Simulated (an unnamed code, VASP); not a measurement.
## Cross-check of GeW between VASP and the unnamed code

Wanted: the spread between two codes on one cell, functional and k mesh. The cell is invented: As first built, before any earlier steps moved the atoms (in the runner's words): it takes the MoWC2 structure with some of its atoms replaced by other elements, volume scaled by an estimate. It may not be a known or stable phase. The cell is taken from a series of VASP runs on this material, whose earlier steps may have relaxed, scaled or displaced it; both programs get it as it stands.

Main program and level: unnamed code; plane waves, with VASP 6.6.1 beside it; relaxation of cell and atoms at RPBE with D3(BJ).

## 1. The starting structure

Symmetry: Pmm2, No. 25, orthorhombic system. The conventional cell has a = 3.090 Å, b = 3.180 Å, c = 5.511 Å, α = 90.00°, β = 90.00°, γ = 90.00°. Nearest to W lie 6 Ge at 2.40 to 2.41 Å. Nearest to W lie 6 Ge at 2.39 to 2.40 Å. Nearest to Ge lie 6 W at 2.39 to 2.40 Å. Nearest to Ge lie 6 W at 2.40 to 2.41 Å. As first built, before any earlier steps moved the atoms (in the runner's words): sites of the MoWC2 structure (space group 25) filled with other elements, volume scaled by an estimate. Farther neighbours are not listed.

Structure file:

```cif
data_structure
_symmetry_space_group_name_H-M 'P 1'
_symmetry_Int_Tables_number 1
_cell_length_a 3.0902
_cell_length_b 3.1804
_cell_length_c 5.5112
_cell_angle_alpha 90.000
_cell_angle_beta 90.000
_cell_angle_gamma 90.000
_cell_volume 54.17
loop_
_atom_site_label
_atom_site_type_symbol
_atom_site_fract_x
_atom_site_fract_y
_atom_site_fract_z
_atom_site_occupancy
W1 W 0.50000 0.50000 0.16603 1
W2 W 0.50000 0.00000 0.66718 1
Ge3 Ge 0.00000 0.00000 0.99870 1
Ge4 Ge 0.00000 0.50000 0.50138 1
```

## 2. VASP: relaxation of cell and atoms, RPBE with D3(BJ)

The relaxed volume is the usual yardstick between codes: its relative difference is about their pressure difference at one cell divided by the bulk modulus.

Lines of VASP's logs that name or quote its potential files are left out.

The input, INCAR:

```
SYSTEM = GeW
PREC = Accurate
ENCUT = 520
EDIFF = 1E-06
NELM = 100
ISMEAR = -1
SIGMA = 0.05
LREAL = .FALSE.
ALGO = Normal
GGA = RP
IVDW = 12
LORBIT = 11
LWAVE = .FALSE.
LCHARG = .FALSE.
KPAR = 2
IBRION = 2
NSW = 60
ISIF = 3
EDIFFG = -0.01
```

The input, POSCAR:

```
GeW
1.0
    3.0902380000      0.0000000000      0.0000000000
    0.0000000000      3.1804320000      0.0000000000
    0.0000000000      0.0000000000      5.5111910000
W Ge
2 2
Direct
    0.5000000000      0.5000000000      0.1660300800
    0.5000000000      0.0000000000      0.6671848100
    0.0000000000      0.0000000000      0.9987038200
    0.0000000000      0.5000000000      0.5013832800
```

The input, KPOINTS:

```
Automatic mesh
0
Gamma
6 6 4
0 0 0
```

Potentials, in the order of the species: W and Ge_d (PBE family, release 64).

Launch:

```bash
> mpirun -np 2 vasp_std
```

Numbers of over 12 decimals in the logs are rounded to 6 here.

The log of the run:

```text
[banner, memory and clock lines left out]
running    2 mpi-ranks, on    1 nodes
 distrk:  each k-point on    1 cores,    2 groups
 distr:  one band on    1 cores,    1 groups

 POSCAR found type information on POSCAR W Ge
 POSCAR found :  2 types and       4 ions
|                                                                             |
|               ----> ADVICE to this user running VASP <----                  |
|                                                                             |
|     You enforced a specific xc type in the INCAR file but a different       |
|     [... a line on the potential file left out ...]
|     I HOPE YOU KNOW WHAT YOU ARE DOING!                                     |
|                                                                             |

 LDA part: xc-table for (Slater+PW92), standard interpolation
 POSCAR, INCAR and KPOINTS ok, starting setup
 FFT: planning ... GRIDC
 FFT: planning ... GRID_SOFT
 FFT: planning ... GRID
 WAVECAR not read
 entering main loop
       N       E                     dE             d eps       ncg     rms          rms(c)
DAV:   1     0.318740705053E+03    0.31874E+03   -0.19945E+04  2720   0.435E+03
DAV:   2     0.210155164098E+02   -0.29773E+03   -0.29286E+03  2320   0.805E+02
DAV:   3    -0.294497224879E+02   -0.50465E+02   -0.49961E+02  2816   0.192E+02
DAV:   4    -0.313222608135E+02   -0.18725E+01   -0.18620E+01  2864   0.441E+01
DAV:   5    -0.313625674623E+02   -0.40307E-01   -0.40295E-01  2872   0.693E+00    0.375E+01
DAV:   6    -0.300252353367E+02    0.13373E+01   -0.35326E+00  3144   0.101E+01    0.173E+01
DAV:   7    -0.297737502249E+02    0.25149E+00   -0.60745E-01  3208   0.693E+00    0.360E+00
DAV:   8    -0.297551413331E+02    0.18609E-01   -0.14605E-01  3760   0.304E+00    0.828E-01
DAV:   9    -0.297478377830E+02    0.73036E-02   -0.57948E-02  3552   0.190E+00    0.218E-01
DAV:  10    -0.297477546901E+02    0.83093E-04   -0.44908E-03  3016   0.107E+00    0.929E-02
DAV:  11    -0.297477399381E+02    0.14752E-04   -0.33171E-04  2944   0.193E-01    0.603E-02
DAV:  12    -0.297477415629E+02   -0.16248E-05   -0.58751E-05  2872   0.127E-01    0.230E-02
DAV:  13    -0.297477387895E+02    0.27734E-05   -0.65369E-06  2824   0.825E-02    0.242E-03
DAV:  14    -0.297477391436E+02   -0.35411E-06   -0.98210E-07  1408   0.122E-02
   1 F= -.45184304E+02 E0= -.45179989E+02  d E =-.451843E+02
[... from here on, the cycles between the ionic steps are left out ...]
   2 F= -.44666645E+02 E0= -.44661834E+02  d E =0.517659E+00
   8 F= -.46371702E+02 E0= -.46359130E+02  d E =0.934778E-01
   9 F= -.46483608E+02 E0= -.46478044E+02  d E =-.184276E-01
  10 F= -.46484010E+02 E0= -.46478842E+02  d E =-.188302E-01
  11 F= -.46488175E+02 E0= -.46483994E+02  d E =-.416453E-02
  12 F= -.46489307E+02 E0= -.46484959E+02  d E =-.529615E-02
  13 F= -.46489301E+02 E0= -.46484934E+02  d E =-.529033E-02
  14 F= -.46489518E+02 E0= -.46485140E+02  d E =-.217790E-03
  15 F= -.46489509E+02 E0= -.46485128E+02  d E =-.208563E-03
  16 F= -.46489602E+02 E0= -.46485273E+02  d E =-.929189E-04
 trial-energy change:   -0.000093  1 .order   -0.000042   -0.000213    0.000129
 step:   0.6145(harm=  0.4922)  dis= 0.00055  next Energy=   -46.489616 (dE=-0.107E-03)
 bond charge predicted
       N       E                     dE             d eps       ncg     rms          rms(c)
DAV:   1    -0.309039869908E+02   -0.52138E-02   -0.15526E-03  3288   0.522E-01    0.495E-02
DAV:   2    -0.309039571120E+02    0.29879E-04   -0.78255E-05  3136   0.148E-01    0.301E-02
DAV:   3    -0.309039461763E+02    0.10936E-04   -0.51324E-05  3440   0.876E-02    0.126E-02
DAV:   4    -0.309039422691E+02    0.39071E-05   -0.28545E-05  2952   0.576E-02    0.547E-03
DAV:   5    -0.309039420022E+02    0.26694E-06   -0.12470E-06  1264   0.154E-02
  17 F= -.46489629E+02 E0= -.46485289E+02  d E =-.119620E-03
 curvature:  -0.27 expect dE=-0.671E-05 dE for cont linesearch -0.173E-06
 trial: gam= 0.08231 g(F)=  0.100E-04 g(S)=  0.153E-04 ort =-0.151E-04 (trialstep = 0.755E+00)
 search vector abs. value=  0.252E-04
 reached required accuracy - stopping structural energy minimisation
```

From OUTCAR (step 2):

```text
ion  position               nearest neighbor table
   1  0.500  0.500  0.166-   3 2.40   3 2.40   3 2.40   3 2.40   4 2.41   4 2.41   2 3.18   2 3.18
                             2 3.19   2 3.19
   2  0.500  0.000  0.667-   3 2.39   3 2.39   4 2.40   4 2.40   4 2.40   4 2.40   1 3.18   1 3.18
                             1 3.19   1 3.19
   3  0.000  0.000  0.999-   2 2.39   2 2.39   1 2.40   1 2.40   1 2.40   1 2.40
   4  0.000  0.500  0.501-   2 2.40   2 2.40   2 2.40   2 2.40   1 2.41   1 2.41

  LATTYP: Found a simple orthorhombic cell.
 ALAT       =     3.0902380000
 B/A-ratio  =     1.0291867487
 C/A-ratio  =     1.7834195942

 Subroutine GETGRP returns: Found  4 space group operations
 (whereof  4 operations were pure point group operations)

The static configuration has the point symmetry C_2v.

 Found     48 irreducible k-points:

   k-points           NKPTS =     48   k-points in BZ     NKDIM =     48   number of bands    NBANDS=     24

   dimension x,y,z NGX =    24 NGY =   24 NGZ =   42
   dimension x,y,z NGXF=    48 NGYF=   48 NGZF=   84

   ENCUT  =  520.0 eV  38.22 Ry    6.18 a.u.   5.75  5.91 10.25*2*pi/ulx,y,z

   NELECT =      40.0000    total number of electrons

 k-points in reciprocal lattice and weights: Automatic mesh
   0.00000000  0.00000000  0.00000000       0.007
   0.16666667  0.00000000  0.00000000       0.014
   0.33333333  0.00000000  0.00000000       0.014
   0.50000000  0.00000000  0.00000000       0.007
   0.00000000  0.16666667  0.00000000       0.014
   0.16666667  0.16666667  0.00000000       0.028
   0.33333333  0.16666667  0.00000000       0.028
   0.50000000  0.16666667  0.00000000       0.014
   0.00000000  0.33333333  0.00000000       0.014
[...]
0.33333333  0.50000000  0.50000000       0.014
   0.50000000  0.50000000  0.50000000       0.007

 Edisp (eV)  -15.59083

 average (electrostatic) potential at core
       1 -35.2792       2 -35.2783       3 -69.5061       4 -69.5064

 E-fermi :  10.2103

 k-point     1 :       0.0000    0.0000    0.0000
  band No.  band energies     occupation
    ...
     15       5.0687      2.00000
     16       6.1201      2.00000
     17       8.0340      2.00000
     18       8.7010      2.00000
     19       8.8672      2.00000
     20      10.7625      0.00003
     21      11.7673      0.00000
     22      11.8364      0.00000
     23      13.3391      0.00000
     24      14.6287      0.00000

 k-point     2 :       0.1667    0.0000    0.0000
  band No.  band energies     occupation
    ...
     16       6.7173      2.00000
     17       8.1106      2.00000
     18       8.8050      2.00000
     19       8.9724      2.00000
     20       9.8351      1.99890
     21      11.4859      0.00000
     22      11.5692      0.00000
     23      13.1823      0.00000
     24      14.3347      0.00000

 k-point     3 :       0.3333    0.0000    0.0000
  band No.  band energies     occupation
    ...
     16       8.1969      2.00000
     17       8.3553      2.00000
     18       8.8186      2.00000
     19       9.0433      2.00000
     20       9.2131      2.00000
     21      10.9748      0.00000
     22      11.0795      0.00000
     23      11.1866      0.00000
     24      14.5089      0.00000

 Edisp (eV)  -15.58569

  Total       0.00625     0.00573     0.03461     0.00000     0.00000     0.00000
  in kB       0.18390     0.16876     1.01860     0.00000     0.00000     0.00000
  external pressure =        0.46 kB  Pullay stress =        0.00 kB

  energy-cutoff  :      520.00
  volume of cell :       54.44
      direct lattice vectors                 reciprocal lattice vectors
     3.751887159  0.000000000  0.000000000     0.266532536  0.000000000  0.000000000
     0.000000000  2.881668867  0.000000000     0.000000000  0.347021135  0.000000000
     0.000000000  0.000000000  5.034868573     0.000000000  0.000000000  0.198614916

 POSITION                                       TOTAL-FORCE (eV/Angst)
 -----------------------------------------------------------------------------------
      1.87594      1.44083      0.84340         0.000000      0.000000      0.005953
      1.87594      0.00000      3.36105         0.000000      0.000000     -0.003938
      0.00000      0.00000      5.03000         0.000000      0.000000      0.007781
      0.00000      1.44083      2.51341         0.000000      0.000000     -0.009796
 -----------------------------------------------------------------------------------
    total drift:                                0.000000      0.000000      0.000561

  FREE ENERGIE OF THE ION-ELECTRON SYSTEM (eV)
  ---------------------------------------------------
  free  energy   TOTEN  =       -46.4896288759 eV

  energy  without entropy=      -46.4809492807  energy(sigma->0) =      -46.48528908

 reached required accuracy - stopping structural energy minimisation

 total charge
# of ion       s       p       d       tot
------------------------------------------
    1        0.613   0.716   4.538   5.867
    2        0.613   0.717   4.539   5.868
    3        1.137   1.477  10.155  12.769
    4        1.137   1.477  10.155  12.769
--------------------------------------------------
tot          3.501   4.387  29.386  37.273

[... 3 further parts left out ...]
```

Dispersion corrections of this kind ignore metallic screening and tend to overbind metals. The data set W keeps the semicore shell frozen, which is cheaper and a little less accurate. The run keeps the 4 symmetry operations of its start, so it cannot find a distortion of lower symmetry.

(Continued in part 2 of 2.)

[Lines on the potential files, build, host, timing and source positions are cut from VASP's logs without a mark.]

[Logs are printed without paths, hosts, clocks, repeated set-up lines and the standing remarks that a program may print on its own settings, such as how far it seeks lower states.]

[Hosts, paths, dates, database ids (printed as entryN), source tags and the programs' standing remarks are cut or masked in the printed files.]
